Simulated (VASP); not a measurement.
# LaSi3Rh (I4mm) in VASP: single point with PBEsol

Aim: the single point of LaSi3Rh with PBEsol.

Program: VASP 6.6.1. These are calculated values, not measurements. Logs are shortened: lines on timing, memory, paths and dates and some standing lists are left out, and cuts for length are marked.

### Step 1. The cell of the first run

Symmetry: I4mm, No. 107, tetragonal system. The conventional cell has a = 4.238 Å, b = 4.238 Å, c = 9.799 Å, α = 90.00°, β = 90.00°, γ = 90.00°. La (site symmetry 4mm) has 13 Si at 3.12 to 4.04 Å and 5 Rh at 3.36 to 3.39 Å and 4 La at 4.24 Å within 4.3 Å. Within 3.2 Å of Si (site symmetry 4mm) lie 1 Rh at 2.37 Å and 4 Si at 2.58 Å and 4 La at 3.12 Å. Si (site symmetry 2mm) has 2 Rh at 2.37 Å and 6 Si at 2.58 to 3.00 Å and 2 La at 3.15 Å within 3.2 Å. Within 3.1 Å of Rh (site symmetry 4mm) lie 5 Si at 2.37 Å.

### Step 2. Single point, PBEsol

File INCAR:

```
SYSTEM = LaSi3Rh
PREC = Accurate
ENCUT = 520
EDIFF = 1E-6
ISMEAR = 0
SIGMA = 0.1
LREAL = .False.
LASPH = .True.
NELM = 100
ALGO = Normal
ISIF = 2
LWAVE = .False.
LCHARG = .False.
GGA = PS
NBANDS = 27
```

File KPOINTS:

```
regular mesh
0
Gamma
  12 12 12
  0 0 0
```

File POSCAR:

```
LaSi3Rh
1.0
   -2.1191380087      2.1191380087      4.8996316951
    2.1191380087     -2.1191380087      4.8996316951
    2.1191380087      2.1191380087     -4.8996316951
La Si Rh
1 3 1
Direct
    0.9997175142      0.9997175142      0.0000000000
    0.4122054420      0.4122054420      0.0000000000
    0.2620243541      0.7620243541      0.5000000000
    0.7620243541      0.2620243541      0.5000000000
    0.6540273256      0.6540273256      0.0000000000
```

Potentials or basis: VASP PAW PBE potentials, release 64 (La, Si, Rh_pv).

Run with:

```bash
> cat potpaw_PBE.64/La/POTCAR potpaw_PBE.64/Si/POTCAR potpaw_PBE.64/Rh_pv/POTCAR > POTCAR
> mpirun -np 1 vasp_std > vasp.out
```

OUTCAR:

```text
SYSTEM = LaSi3Rh
   PREC = Accurate
   ENCUT = 520
   EDIFF = 1E-6
   ISMEAR = 0
   LREAL = .False.
   LASPH = .True.
   NELM = 100
   ISIF = 2
   GGA = PS

 ion  position               nearest neighbor table
   1  1.000  1.000  0.000-   2 3.12   2 3.12   2 3.12   2 3.12   4 3.15   3 3.15   3 3.15   4 3.15
                             4 3.33   3 3.33   4 3.33   3 3.33   5 3.36   5 3.36   5 3.36   5 3.36
   2  0.412  0.412  0.000-   5 2.37   3 2.58   4 2.58   4 2.58   3 2.58   1 3.12   1 3.12   1 3.12
                             1 3.12
   3  0.262  0.762  0.500-   5 2.37   5 2.37   2 2.58   2 2.58   4 3.00   4 3.00   4 3.00   4 3.00
                             1 3.15   1 3.15   1 3.33   1 3.33
   4  0.762  0.262  0.500-   5 2.37   5 2.37   2 2.58   2 2.58   3 3.00   3 3.00   3 3.00   3 3.00
                             1 3.15   1 3.15   1 3.33   1 3.33
   5  0.654  0.654  0.000-   3 2.37   4 2.37   3 2.37   4 2.37   2 2.37   1 3.36   1 3.36   1 3.36
                             1 3.36   1 3.39

  LATTYP: Found a body centered tetragonal cell.
 ALAT       =     4.2382760174
 C/A-ratio  =     2.3120871199

  Lattice vectors:

 A1 = (  -2.1191380087,   2.1191380087,   4.8996316951)
 A2 = (   2.1191380087,  -2.1191380087,   4.8996316951)
 A3 = (   2.1191380087,   2.1191380087,  -4.8996316951)

Analysis of symmetry for initial positions (statically):
=====================================================================
 Subroutine PRICEL returns:
 Original cell was already a primitive cell.

 Routine SETGRP: Setting up the symmetry group for a
 body centered tetragonal supercell.

 Subroutine GETGRP returns: Found  8 space group operations
 (whereof  8 operations were pure point group operations)
 out of a pool of 16 trial point group operations.

The static configuration has the point symmetry C_4v.

Analysis of symmetry for dynamics (positions and initial velocities):
=====================================================================
 Subroutine PRICEL returns:
 Original cell was already a primitive cell.

 Routine SETGRP: Setting up the symmetry group for a
 body centered tetragonal supercell.

 Subroutine GETGRP returns: Found  8 space group operations
 (whereof  8 operations were pure point group operations)
 out of a pool of 16 trial point group operations.

The dynamic configuration has the point symmetry C_4v.

 Subroutine INISYM returns: Found  8 space group operations
 (whereof  8 operations are pure point group operations),
 and found     1 'primitive' translations

----------------------------------------------------------------------------------------

                                     Primitive cell

  volume of cell :      88.0120

  direct lattice vectors                    reciprocal lattice vectors
    -2.119138009  2.119138009  4.899631695     0.000000000  0.235944992  0.102048487
     2.119138009 -2.119138009  4.899631695     0.235944992  0.000000000  0.102048487
     2.119138009  2.119138009 -4.899631695     0.235944992  0.235944992  0.000000000

  length of vectors
     5.743507861  5.743507861  5.743507861     0.257067954  0.257067954  0.333676607

  position of ions in fractional coordinates (direct lattice)
     0.999717514  0.999717514  0.000000000
     0.412205442  0.412205442  0.000000000
     0.262024354  0.762024354  0.500000000
     0.762024354  0.262024354  0.500000000
     0.654027326  0.654027326  0.000000000

  ion indices of the primitive-cell ions
   primitive index   ion index
                 1           1
                 2           2
                 3           3
                 4           4
                 5           5

----------------------------------------------------------------------------------------

 KPOINTS: regular mesh

Automatic generation of k-mesh.
 Grid dimensions read from file:
 generate k-points for:   12   12   12

 Generating k-lattice:

  Cartesian coordinates                     Fractional coordinates (reciprocal lattice)
     0.000000000  0.019662083  0.008504041     0.083333333 -0.000000000  0.000000000
     0.019662083  0.000000000  0.008504041    -0.000000000  0.083333333  0.000000000
     0.019662083  0.019662083  0.000000000     0.000000000  0.000000000  0.083333333

  Length of vectors
     0.021422329  0.021422329  0.027806384

  Shift w.r.t. Gamma in fractional coordinates (k-lattice)
     0.000000000  0.000000000  0.000000000

 Subroutine IBZKPT returns following result:
 ===========================================

 Found    163 irreducible k-points:

 Following reciprocal coordinates:
            Coordinates               Weight
  0.000000  0.000000  0.000000      1.000000
  0.083333  0.000000 -0.000000      8.000000
  0.166667  0.000000 -0.000000      8.000000
  0.250000 -0.000000  0.000000      8.000000
  0.333333  0.000000 -0.000000      8.000000
  0.416667  0.000000  0.000000      8.000000
[... 16 lines left out ...]
  0.500000  0.166667  0.000000     16.000000
 -0.416667  0.166667  0.000000     16.000000
 [... further k-points ...]
   k-points           NKPTS =    163   k-points in BZ     NKDIM =    163   number of bands    NBANDS=     27
   number of dos      NEDOS =    301   number of ions     NIONS =      5
   total plane-waves  NPLWV = 110592
   dimension x,y,z NGX =    48 NGY =   48 NGZ =   48
   dimension x,y,z NGXF=    96 NGYF=   96 NGZF=   96
   ions per type =               1   3   1
   NGX,Y,Z   is equivalent  to a cutoff of  13.89, 13.89, 13.89 a.u.
   NGXF,Y,Z  is equivalent  to a cutoff of  27.79, 27.79, 27.79 a.u.
 SYSTEM =  LaSi3Rh
   PREC   = accura    normal or accurate (medium, high low for compatibility)
   ISTART =      0    job   : 0-new  1-cont  2-samecut
   ICHARG =      2    charge: 1-file 2-atom 10-const
   ISPIN  =      1    spin polarized calculation?
   LNONCOLLINEAR =      F non collinear calculations
   LSORBIT =      F    spin-orbit coupling
   LASPH  =      T    aspherical Exc in radial PAW
   ENCUT  =  520.0 eV  38.22 Ry    6.18 a.u.  10.68 10.68 10.68*2*pi/ulx,y,z
   NELM   =    100;   NELMIN=  2; NELMDL= -5     # of ELM steps
   EDIFF  = 0.1E-05   stopping-criterion for ELM
   LREAL  =      F    real-space projection
   EDIFFG = 0.1E-04   stopping-criterion for IOM
   NSW    =      0    number of steps for IOM
   IBRION =     -1    ionic relax: 0-MD 1-quasi-New 2-CG
   NFREE  =      0    steps in history (QN), initial steepest desc. (CG)
   ISIF   =      2    stress and relaxation
   ISYM   =      2    0-nonsym 1-usesym 2-fastsym
   POTIM  = 0.5000    time-step for ionic-motion
   TEBEG  =    0.0;   TEEND  =   0.0 temperature during run
   PSTRESS=    0.0 pullay stress
   NELECT =      38.0000    total number of electrons
   NUPDOWN=      -1.0000    fix difference up-down
   EMIN   =  10.00;   EMAX   =-10.00  energy-range for DOS
   EFERMI =   0.00;   METHOD = LEGACY
   ISMEAR =     0;   SIGMA  =   0.10  broadening in eV -4-tet -1-fermi 0-gaus
   EFERMI_NEDOS =   21; number of points for ismear=-14 and -15
   IALGO  =     38    algorithm
   IMIX   =      4    mixing-type and parameters
     AMIX     =   0.40;   BMIX     =  1.00
     AMIX_MAG =   1.60;   BMIX_MAG =  1.00
  volume/ion in A,a.u.               =      17.60       118.79
  Fermi-wavevector in a.u.,A,eV,Ry     =   1.237339  2.338232 20.830628  1.531008
  Thomas-Fermi vector in A             =   2.371910
   LORBIT       =      0    0 simple, 1 ext, 2 COOP (PROOUT), +10 PAW based schemes
   GGA     = PS    functional components
   LHFCALC =     F    Hartree Fock is set to
   AEXX    =    0.0000 exact exchange contribution
   IVDW    =     0    specifies the selected vdW correction
   LEPSILON=     F    determine dielectric tensor
   LRPA    =     F    only Hartree local field effects (RPA)
 non-spin polarized calculation
 Gauss-broadening in eV      SIGMA  =   0.10
  energy-cutoff  :      520.00
  volume of cell :       88.01
 maximum number of plane-waves:      2390
 NGX is ok and might be reduce to    48
   NGX = 21   NGY = 21   NGZ = 21

 number of electron      38.0000001 magnetization

 Free energy of the ion-electron system (eV)
  ---------------------------------------------------
  ext. energy  EPLUGINS =         0.00000000
  ---------------------------------------------------
  free energy    TOTEN  =       -35.29384783 eV

  energy without entropy =      -35.28415969  energy(sigma->0) =      -35.28900376

 E-fermi :   9.9588     XC(G=0): -11.3860

 val. band max:        9.9461510892   @ k =   0.1667   0.1667   0.0000
 cond. band min:       9.9601851487   @ k =  -0.3333  -0.4167   0.1667
 fundamental gap:      0.0140340595
 Fermi energy:         9.9587586127

 k-point     1 :       0.0000    0.0000    0.0000
  band No.  band energies     occupation
      1     -36.6962      2.00000
      2     -36.6962      2.00000
      3     -36.6782      2.00000
      4     -22.2572      2.00000
      5      -6.2797      2.00000
      6      -5.9947      2.00000
[... 19 lines left out ...]
     26      12.7072      0.00000
     27      12.8150      0.00000

 k-point     2 :       0.0833    0.0000   -0.0000
  band No.  band energies     occupation
      1     -36.6964      2.00000
      2     -36.6962      2.00000
      3     -36.6782      2.00000
      4     -22.2558      2.00000
      5      -6.2803      2.00000
      6      -6.0288      2.00000
[... 19 lines left out ...]
     26      12.7157      0.00000
     27      12.8200      0.00000

 k-point     3 :       0.1667    0.0000   -0.0000
  band No.  band energies     occupation
      1     -36.6969      2.00000
      2     -36.6962      2.00000
      3     -36.6781      2.00000
      4     -22.2519      2.00000
      5      -6.2836      2.00000
      6      -6.1161      2.00000
[... 19 lines left out ...]
     26      12.7315      0.00000
     27      12.8419      0.00000

 k-point     4 :       0.2500   -0.0000    0.0000
  band No.  band energies     occupation
      1     -36.6975      2.00000
      2     -36.6962      2.00000
      3     -36.6780      2.00000
      4     -22.2466      2.00000
      5      -6.3029      2.00000
      6      -6.2117      2.00000
[... 19 lines left out ...]
     26      12.7294      0.00000
     27      12.8380      0.00000

 k-point     5 :       0.3333    0.0000   -0.0000
  band No.  band energies     occupation
      1     -36.6981      2.00000
      2     -36.6962      2.00000
      3     -36.6780      2.00000
      4     -22.2413      2.00000
      5      -6.3737      2.00000
      6      -6.2470      2.00000
[... 19 lines left out ...]
     26      12.6939      0.00000
     27      12.8020      0.00000

 k-point     6 :       0.4167    0.0000    0.0000
  band No.  band energies     occupation
      1     -36.6986      2.00000
      2     -36.6961      2.00000
      3     -36.6779      2.00000
      4     -22.2374      2.00000
      5      -6.4426      2.00000
      6      -6.2510      2.00000
[... 444 lines left out ...]
      1     -36.6981      2.00000
      2     -36.6968      2.00000
      3     -36.6779      2.00000
      4     -22.2364      2.00000
      5      -6.3550      2.00000
      6      -6.2464      2.00000
[... 19 lines left out ...]
     26      12.6602      0.00000
     27      12.8200      0.00000

 k-point    22 :       0.4167    0.1667   -0.0000
  band No.  band energies     occupation
      1     -36.6985      2.00000
      2     -36.6967      2.00000
      3     -36.6778      2.00000
      4     -22.2328      2.00000
      5      -6.4112      2.00000
      6      -6.2487      2.00000
[... 19 lines left out ...]
     26      12.6716      0.00000
     27      12.7839      0.00000

 k-point    23 :       0.5000    0.1667    0.0000
  band No.  band energies     occupation
      1     -36.6987      2.00000
      2     -36.6967      2.00000
      3     -36.6778      2.00000
      4     -22.2316      2.00000
      5      -6.4333      2.00000
      6      -6.2406      2.00000
[... 19 lines left out ...]
     26      12.6799      0.00000
     27      12.7710      0.00000

 k-point    24 :      -0.4167    0.1667    0.0000
  band No.  band energies     occupation
      1     -36.6985      2.00000
      2     -36.6967      2.00000
      3     -36.6778      2.00000
      4     -22.2331      2.00000
      5      -6.4072      2.00000
      6      -6.2333      2.00000
[... 19 lines left out ...]
     26      12.6831      0.00000
     27      12.7956      0.00000

 [... further k-points ...]
[... 5 lines left out ...]
  --------------------------------------------------------------------------------------
  -------------------------------------------------------------------------------------
  Total        0.0411621      0.0411621      0.0315399      0.0000000     -0.0000000      0.0000000
  in kB        0.7493173      0.7493173      0.5741552      0.0000000     -0.0000000      0.0000000
  external PRESSURE =       0.6909299 kB  Pullay stress =       0.0000000 kB

 VOLUME and BASIS-vectors are now :
 -----------------------------------------------------------------------------
  energy-cutoff  :      520.00
  volume of cell :       88.01
      direct lattice vectors                 reciprocal lattice vectors
    -2.119138009  2.119138009  4.899631695     0.000000000  0.235944992  0.102048487
     2.119138009 -2.119138009  4.899631695     0.235944992  0.000000000  0.102048487
     2.119138009  2.119138009 -4.899631695     0.235944992  0.235944992  0.000000000

 POSITION                                       TOTAL-FORCE (eV/Angst)
 -----------------------------------------------------------------------------------
      0.00000      0.00000      9.79650        -0.000000     -0.000000      0.002448
      0.00000      0.00000      4.03931         0.000000      0.000000      0.001319
      2.11914     -0.00000      2.56765         0.000000      0.000000      0.006100
     -0.00000      2.11914      2.56765         0.000000      0.000000      0.006100
      0.00000      0.00000      6.40899        -0.000000     -0.000000     -0.015967
 -----------------------------------------------------------------------------------
    total drift:                                0.000000      0.000000     -0.000126

  FREE ENERGIE OF THE ION-ELECTRON SYSTEM (eV)
  ---------------------------------------------------
  free  energy   TOTEN  =       -35.2938478284 eV

  energy  without entropy=      -35.2841596895  energy(sigma->0) =      -35.28900376
```

Run time: 14 min. Hardware: 1 thread of AMD EPYC 7R13 (Zen 3), shared host; peak memory 0.62 GiB.

What came out:

- Free energy: -35.2938 eV
- Pressure: 0.1 GPa
- Largest force: 0.016 eV/Å
- Band gap on the k mesh: zero (bands 19 and 20 overlap by 1.71 eV)

Forces in eV/Å, atoms in the order of the input:
```
La   0.000  0.000  0.002
Si   0.000  0.000  0.001
Si   0.000  0.000  0.006
Si   0.000  0.000  0.006
Rh   0.000  0.000 -0.016
```

Caveat: the PAW data sets were made with another functional, which shifts forces and pressure a little; spin-orbit coupling is left out, which moves the levels of the heavy elements.
